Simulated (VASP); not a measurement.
# TiRh3 (Pm-3m) in VASP: notebook

Runs on TiRh3. Level: PBEsol. Tasks: relaxation of volume and atoms at fixed shape, single point.

All numbers are computed with VASP 6.6.1; they aren't measurements. Logs are shortened: lines on timing, memory, paths and dates and some standing lists are left out, and cuts for length are marked.

**1. The cell of the first run**

The structure is cubic, space group Pm-3m (No. 221). Conventional cell: a = 3.822 Å, b = 3.822 Å, c = 3.822 Å, α = 90.00°, β = 90.00°, γ = 90.00°. Within 3.6 Å of Ti (site symmetry m-3m) lie 12 Rh at 2.70 Å. Within 3.6 Å of Rh (site symmetry 4/mmm) lie 4 Ti at 2.70 Å and 8 Rh at 2.70 Å.

**2. Relaxation of volume and atoms at fixed shape, PBEsol**

The input, INCAR:

```
  PREC = Accurate
  ENCUT = 500
  EDIFF = 1E-7
  ISMEAR = -1
  SIGMA = 0.05
  LREAL = False
  LASPH = True
  NELM = 120
  ALGO = Normal
  ISIF = 8
  LWAVE = False
  LCHARG = False
  GGA = PS
  IBRION = 2
  NSW = 50
  EDIFFG = -0.02
  GGA_COMPAT = False
  NELMIN = 4
```

The input, KPOINTS:

```
Automatic mesh
0
Gamma
  6 6 6
```

The input, POSCAR:

```
TiRh3
1.0
    3.8220000000      0.0000000000      0.0000000000
    0.0000000000      3.8220000000      0.0000000000
    0.0000000000      0.0000000000      3.8220000000
Ti Rh
1 3
Direct
    0.0000000000      0.0000000000      0.0000000000
    0.0000000000      0.5000000000      0.5000000000
    0.5000000000      0.0000000000      0.5000000000
    0.5000000000      0.5000000000      0.0000000000
```

Potentials or basis: VASP PAW PBE potentials, release 64 (Ti_sv, Rh_pv).

On the command line:

```console
> cat potpaw_PBE.64/Ti_sv/POTCAR potpaw_PBE.64/Rh_pv/POTCAR > POTCAR
> mpirun -np 1 vasp_std > vasp.out
```

OUTCAR:

```text
PREC = Accurate
   ENCUT = 500
   EDIFF = 1E-7
   ISMEAR = -1
   LREAL = False
   LASPH = True
   NELM = 120
   ISIF = 8
   GGA = PS
   IBRION = 2
   NSW = 50
   EDIFFG = -0.02
   NELMIN = 4

 ion  position               nearest neighbor table
   1  0.000  0.000  0.000-   2 2.70   3 2.70   4 2.70   2 2.70   3 2.70   2 2.70   4 2.70   2 2.70
                             3 2.70   4 2.70   3 2.70   4 2.70
   2  0.000  0.500  0.500-   1 2.70   3 2.70   4 2.70   1 2.70   4 2.70   1 2.70   3 2.70   1 2.70
                             3 2.70   4 2.70   4 2.70   3 2.70
   3  0.500  0.000  0.500-   1 2.70   2 2.70   4 2.70   1 2.70   4 2.70   2 2.70   4 2.70   4 2.70
                             1 2.70   2 2.70   1 2.70   2 2.70
   4  0.500  0.500  0.000-   1 2.70   2 2.70   3 2.70   2 2.70   3 2.70   1 2.70   3 2.70   3 2.70
                             1 2.70   2 2.70   2 2.70   1 2.70

  LATTYP: Found a simple cubic cell.
 ALAT       =     3.8220000000

  Lattice vectors:

 A1 = (   3.8220000000,   0.0000000000,   0.0000000000)
 A2 = (   0.0000000000,   3.8220000000,   0.0000000000)
 A3 = (   0.0000000000,   0.0000000000,   3.8220000000)

Analysis of symmetry for initial positions (statically):
=====================================================================
 Subroutine PRICEL returns:
 Original cell was already a primitive cell.

 Routine SETGRP: Setting up the symmetry group for a
 simple cubic supercell.

 Subroutine GETGRP returns: Found 48 space group operations
 (whereof 48 operations were pure point group operations)
 out of a pool of 48 trial point group operations.

The static configuration has the point symmetry O_h .

Analysis of symmetry for dynamics (positions and initial velocities):
=====================================================================
 Subroutine PRICEL returns:
 Original cell was already a primitive cell.

 Routine SETGRP: Setting up the symmetry group for a
 simple cubic supercell.

 Subroutine GETGRP returns: Found 48 space group operations
 (whereof 48 operations were pure point group operations)
 out of a pool of 48 trial point group operations.

The dynamic configuration has the point symmetry O_h .

 Subroutine INISYM returns: Found 48 space group operations
 (whereof 48 operations are pure point group operations),
 and found     1 'primitive' translations

----------------------------------------------------------------------------------------

                                     Primitive cell

  volume of cell :      55.8306

  direct lattice vectors                    reciprocal lattice vectors
     3.822000000  0.000000000  0.000000000     0.261643119  0.000000000  0.000000000
     0.000000000  3.822000000  0.000000000     0.000000000  0.261643119  0.000000000
     0.000000000  0.000000000  3.822000000     0.000000000  0.000000000  0.261643119

  length of vectors
     3.822000000  3.822000000  3.822000000     0.261643119  0.261643119  0.261643119

  position of ions in fractional coordinates (direct lattice)
     0.000000000  0.000000000  0.000000000
     0.000000000  0.500000000  0.500000000
     0.500000000  0.000000000  0.500000000
     0.500000000  0.500000000  0.000000000

  ion indices of the primitive-cell ions
   primitive index   ion index
                 1           1
                 2           2
                 3           3
                 4           4

----------------------------------------------------------------------------------------

 KPOINTS: Automatic mesh

Automatic generation of k-mesh.
 Grid dimensions read from file:
 generate k-points for:    6    6    6

 Generating k-lattice:

  Cartesian coordinates                     Fractional coordinates (reciprocal lattice)
     0.043607186  0.000000000  0.000000000     0.166666667  0.000000000  0.000000000
     0.000000000  0.043607186  0.000000000     0.000000000  0.166666667  0.000000000
     0.000000000  0.000000000  0.043607186     0.000000000  0.000000000  0.166666667

  Length of vectors
     0.043607186  0.043607186  0.043607186

  Shift w.r.t. Gamma in fractional coordinates (k-lattice)
     0.000000000  0.000000000  0.000000000

 Subroutine IBZKPT returns following result:
 ===========================================

 Found     20 irreducible k-points:

 Following reciprocal coordinates:
            Coordinates               Weight
  0.000000  0.000000  0.000000      1.000000
  0.166667  0.000000  0.000000      6.000000
  0.333333  0.000000  0.000000      6.000000
  0.500000  0.000000  0.000000      3.000000
  0.166667  0.166667  0.000000     12.000000
  0.333333  0.166667  0.000000     24.000000
[... 12 lines left out ...]
  0.500000  0.500000  0.333333      6.000000
  0.500000  0.500000  0.500000      1.000000
   k-points           NKPTS =     20   k-points in BZ     NKDIM =     20   number of bands    NBANDS=     34
   number of dos      NEDOS =    301   number of ions     NIONS =      4
   total plane-waves  NPLWV =  21952
   dimension x,y,z NGX =    28 NGY =   28 NGZ =   28
   dimension x,y,z NGXF=    56 NGYF=   56 NGZF=   56
   ions per type =               1   3
   NGX,Y,Z   is equivalent  to a cutoff of  12.18, 12.18, 12.18 a.u.
   NGXF,Y,Z  is equivalent  to a cutoff of  24.36, 24.36, 24.36 a.u.
 SYSTEM =  unknown system
   PREC   = accura    normal or accurate (medium, high low for compatibility)
   ISTART =      0    job   : 0-new  1-cont  2-samecut
   ICHARG =      2    charge: 1-file 2-atom 10-const
   ISPIN  =      1    spin polarized calculation?
   LNONCOLLINEAR =      F non collinear calculations
   LSORBIT =      F    spin-orbit coupling
   LASPH  =      T    aspherical Exc in radial PAW
   ENCUT  =  500.0 eV  36.75 Ry    6.06 a.u.   6.97  6.97  6.97*2*pi/ulx,y,z
   NELM   =    120;   NELMIN=  4; NELMDL= -5     # of ELM steps
   EDIFF  = 0.1E-06   stopping-criterion for ELM
   LREAL  =      F    real-space projection
   EDIFFG = -.2E-01   stopping-criterion for IOM
   NSW    =     50    number of steps for IOM
   IBRION =      2    ionic relax: 0-MD 1-quasi-New 2-CG
   NFREE  =      1    steps in history (QN), initial steepest desc. (CG)
   ISIF   =      8    stress and relaxation
   ISYM   =      2    0-nonsym 1-usesym 2-fastsym
   POTIM  = 0.5000    time-step for ionic-motion
   TEBEG  =    0.0;   TEEND  =   0.0 temperature during run
   PSTRESS=    0.0 pullay stress
   NELECT =      57.0000    total number of electrons
   NUPDOWN=      -1.0000    fix difference up-down
   EMIN   =  10.00;   EMAX   =-10.00  energy-range for DOS
   EFERMI =   0.00;   METHOD = LEGACY
   ISMEAR =    -1;   SIGMA  =   0.05  broadening in eV -4-tet -1-fermi 0-gaus
   EFERMI_NEDOS =   21; number of points for ismear=-14 and -15
   IALGO  =     38    algorithm
   IMIX   =      4    mixing-type and parameters
     AMIX     =   0.40;   BMIX     =  1.00
     AMIX_MAG =   1.60;   BMIX_MAG =  1.00
  volume/ion in A,a.u.               =      13.96        94.19
  Fermi-wavevector in a.u.,A,eV,Ry     =   1.648450  3.115119 36.972298  2.717387
  Thomas-Fermi vector in A             =   2.737737
   LORBIT       =      0    0 simple, 1 ext, 2 COOP (PROOUT), +10 PAW based schemes
   GGA     = PS    functional components
   LHFCALC =     F    Hartree Fock is set to
   AEXX    =    0.0000 exact exchange contribution
   IVDW    =     0    specifies the selected vdW correction
   LEPSILON=     F    determine dielectric tensor
   LRPA    =     F    only Hartree local field effects (RPA)
 conjugate gradient relaxation of ions
 non-spin polarized calculation
  energy-cutoff  :      500.00
  volume of cell :       55.83
 maximum number of plane-waves:      1452
 NGX is ok and might be reduce to    28
   NGX = 13   NGY = 13   NGZ = 13

--------------------------------------- Ionic step        1  -------------------------------------------

 number of electron      57.0000050 magnetization

 Free energy of the ion-electron system (eV)
  ---------------------------------------------------
  ext. energy  EPLUGINS =         0.00000000
  ---------------------------------------------------
  free energy    TOTEN  =       -35.29956274 eV

  energy without entropy =      -35.26931116  energy(sigma->0) =      -35.28443695

------------------------ aborting loop because EDIFF is reached ----------------------------------------

  FORCE on cell =-STRESS in cart. coord.  units (eV):
  Direction    XX          YY          ZZ          XY          YZ          ZX
  --------------------------------------------------------------------------------------
  -------------------------------------------------------------------------------------
  Total       -1.4952444     -1.4952444     -1.4952444      0.0000000      0.0000000      0.0000000
  in kB      -42.9092285    -42.9092285    -42.9092285      0.0000000      0.0000000      0.0000000
  external PRESSURE =     -42.9092285 kB  Pullay stress =       0.0000000 kB

 VOLUME and BASIS-vectors are now :
 -----------------------------------------------------------------------------
  energy-cutoff  :      500.00
  volume of cell :       55.83
      direct lattice vectors                 reciprocal lattice vectors
     3.822000000  0.000000000  0.000000000     0.261643119  0.000000000  0.000000000
     0.000000000  3.822000000  0.000000000     0.000000000  0.261643119  0.000000000
     0.000000000  0.000000000  3.822000000     0.000000000  0.000000000  0.261643119

 POSITION                                       TOTAL-FORCE (eV/Angst)
 -----------------------------------------------------------------------------------
      0.00000      0.00000      0.00000         0.000000      0.000000      0.000000
      0.00000      1.91100      1.91100         0.000000      0.000000      0.000000
      1.91100      0.00000      1.91100         0.000000      0.000000      0.000000
      1.91100      1.91100      0.00000         0.000000      0.000000      0.000000
 -----------------------------------------------------------------------------------
    total drift:                                0.000000      0.000000      0.000000

  FREE ENERGIE OF THE ION-ELECTRON SYSTEM (eV)
  ---------------------------------------------------
  free  energy   TOTEN  =       -35.2995627394 eV
[... 17 lines left out ...]
 VOLUME and BASIS-vectors are now :
 -----------------------------------------------------------------------------
  energy-cutoff  :      500.00
  volume of cell :       52.86
      direct lattice vectors                 reciprocal lattice vectors
     3.753075432  0.000000000  0.000000000     0.266448149  0.000000000  0.000000000
     0.000000000  3.753075432  0.000000000     0.000000000  0.266448149  0.000000000
     0.000000000  0.000000000  3.753075432     0.000000000  0.000000000  0.266448149

 POSITION                                       TOTAL-FORCE (eV/Angst)
 -----------------------------------------------------------------------------------
      0.00000      0.00000      0.00000         0.000000      0.000000      0.000000
      0.00000      1.87654      1.87654         0.000000      0.000000      0.000000
      1.87654      0.00000      1.87654         0.000000      0.000000      0.000000
      1.87654      1.87654      0.00000         0.000000      0.000000      0.000000
 -----------------------------------------------------------------------------------
    total drift:                                0.000000      0.000000      0.000000

  FREE ENERGIE OF THE ION-ELECTRON SYSTEM (eV)
  ---------------------------------------------------
  free  energy   TOTEN  =       -35.2493861796 eV

  energy  without entropy=      -35.2214459330  energy(sigma->0) =      -35.23541606

--------------------------------------- Ionic step        3  -------------------------------------------

 number of electron      57.0000053 magnetization

 Free energy of the ion-electron system (eV)
  ---------------------------------------------------
  ext. energy  EPLUGINS =         0.00000000
  ---------------------------------------------------
  free energy    TOTEN  =       -35.31280964 eV

  energy without entropy =      -35.28333361  energy(sigma->0) =      -35.29807163

 E-fermi :  11.3541     XC(G=0): -13.8781

 val. band max:       11.3158770533   @ k =   0.3333   0.3333   0.3333
 cond. band min:      11.3658570730   @ k =   0.3333   0.1667   0.1667
 fundamental gap:      0.0499800196
 Fermi energy:        11.3540719023

 k-point     1 :       0.0000    0.0000    0.0000
  band No.  band energies     occupation
      1     -45.3174      2.00000
      2     -35.1844      2.00000
      3     -35.1844      2.00000
      4     -35.1844      2.00000
      5     -34.8706      2.00000
      6     -34.8706      2.00000
[... 26 lines left out ...]
     33      14.7668      0.00000
     34      14.7668      0.00000
[... 714 lines left out ...]
 VOLUME and BASIS-vectors are now :
 -----------------------------------------------------------------------------
  energy-cutoff  :      500.00
  volume of cell :       54.88
      direct lattice vectors                 reciprocal lattice vectors
     3.800162872  0.000000000  0.000000000     0.263146616  0.000000000  0.000000000
     0.000000000  3.800162872  0.000000000     0.000000000  0.263146616  0.000000000
     0.000000000  0.000000000  3.800162872     0.000000000  0.000000000  0.263146616

 POSITION                                       TOTAL-FORCE (eV/Angst)
 -----------------------------------------------------------------------------------
      0.00000      0.00000      0.00000         0.000000      0.000000      0.000000
      0.00000      1.90008      1.90008         0.000000      0.000000      0.000000
      1.90008      0.00000      1.90008         0.000000      0.000000      0.000000
      1.90008      1.90008      0.00000         0.000000      0.000000      0.000000
 -----------------------------------------------------------------------------------
    total drift:                                0.000000      0.000000      0.000000

  FREE ENERGIE OF THE ION-ELECTRON SYSTEM (eV)
  ---------------------------------------------------
  free  energy   TOTEN  =       -35.3128096404 eV

  energy  without entropy=      -35.2833336103  energy(sigma->0) =      -35.29807163

 reached required accuracy - stopping structural energy minimisation
```

It took 2 min on 1 thread of Intel Xeon 8481C, shared host; peak memory 0.18 GiB.

What came out:

- Free energy: -35.3128 eV
- Relaxed volume: 13.72 Å³/atom
- Relaxed cell: a = 3.800 Å, b = 3.800 Å, c = 3.800 Å, α = 90.00°, β = 90.00°, γ = 90.00°
- Space group after relaxing (to 0.1 Å): Pm-3m (No. 221)
- Energy gained by relaxing: 3.3 meV/atom
- Ionic steps: 3
- Pressure after relaxing: -0.1 GPa
- Band gap on the k mesh: zero (an odd number of electrons rules out a gap without spin polarisation)

Step by step:
| step | energy change (eV) | largest force (eV/Å) | pressure (GPa) | volume (Å³) |
| --- | --- | --- | --- | --- |
| 1 | 0.0000 | 0.0000 | -4.29 | 55.83 |
| 2 | 0.0502 | 0.0000 | 10.52 | 52.86 |
| 3 | -0.0132 | 0.0000 | -0.06 | 54.88 |

Final structure:
```cif
data_structure
_symmetry_space_group_name_H-M 'P 1'
_symmetry_Int_Tables_number 1
_cell_length_a 3.8002
_cell_length_b 3.8002
_cell_length_c 3.8002
_cell_angle_alpha 90.000
_cell_angle_beta 90.000
_cell_angle_gamma 90.000
_cell_volume 54.88
loop_
_atom_site_label
_atom_site_type_symbol
_atom_site_fract_x
_atom_site_fract_y
_atom_site_fract_z
_atom_site_occupancy
Ti1 Ti 0.00000 0.00000 0.00000 1
Rh1 Rh 0.00000 0.50000 0.50000 1
Rh2 Rh 0.50000 0.00000 0.50000 1
Rh3 Rh 0.50000 0.50000 0.00000 1
```

Caveat: the PAW data sets were made with another functional, which shifts forces and pressure a little.

**3. Single point, PBEsol**

This run uses another cell than the first one, of 13.72 Å³/atom.

The input, INCAR:

```
ALGO = Normal
EDIFF = 1E-6
ENCUT = 500
GGA = PS
GGA_COMPAT = F
ISIF = 2
ISMEAR = -1
LASPH = T
LCHARG = F
LREAL = F
LWAVE = F
NBANDS = 36
NELM = 120
PREC = Accurate
SIGMA = 0.05
```

The input, KPOINTS:

```
k-points
0
Gamma
  6 6 6
```

The input, POSCAR:

```
TiRh3
1.0
    3.7997322322      0.0000000000      0.0000000000
    0.0000000000      3.7997322322      0.0000000000
    0.0000000000      0.0000000000      3.7997322322
Ti Rh
1 3
Direct
    0.0000000000      0.0000000000      0.0000000000
    0.0000000000      0.5000000000      0.5000000000
    0.5000000000      0.0000000000      0.5000000000
    0.5000000000      0.5000000000      0.0000000000
```

Potentials or basis: VASP PAW PBE potentials, release 64 (Ti_sv, Rh_pv).

On the command line:

```console
> cat potpaw_PBE.64/Ti_sv/POTCAR potpaw_PBE.64/Rh_pv/POTCAR > POTCAR
> mpirun -np 1 vasp_std > vasp.out
```

It took 48 s on 1 thread of Intel Xeon 8481C, shared host; peak memory 0.17 GiB.

Results (log left out):

```yaml
Free_energy: -35.3122 eV
Pressure: 0.0 GPa
Band_gap_on_the_k_mesh: zero (an odd number of electrons rules out a gap without spin polarisation)
```

Levels at points of the mesh, in eV from the Fermi level:
```tsv
k point	band 25	band 26	band 27	band 28	band 29	band 30	band 31	band 32
(0.00, 0.00, 0.00)	-0.21	0.87	1.34	1.34	1.34	2.74	2.74	3.41
(0.50, 0.00, 0.00)	-1.28	-1.13	-1.13	-0.93	0.09	1.09	1.09	1.35
(0.50, 0.50, 0.00)	-1.64	-1.56	-1.56	-1.18	-0.78	-0.75	1.49	1.49
(0.50, 0.50, 0.50)	-1.59	0.91	0.91	0.91	0.96	1.08	1.08	1.08
```

Caveat: the PAW data sets were made with another functional, which shifts forces and pressure a little.

The gap in the log of VASP goes by the Fermi energy; the results here count the filled bands.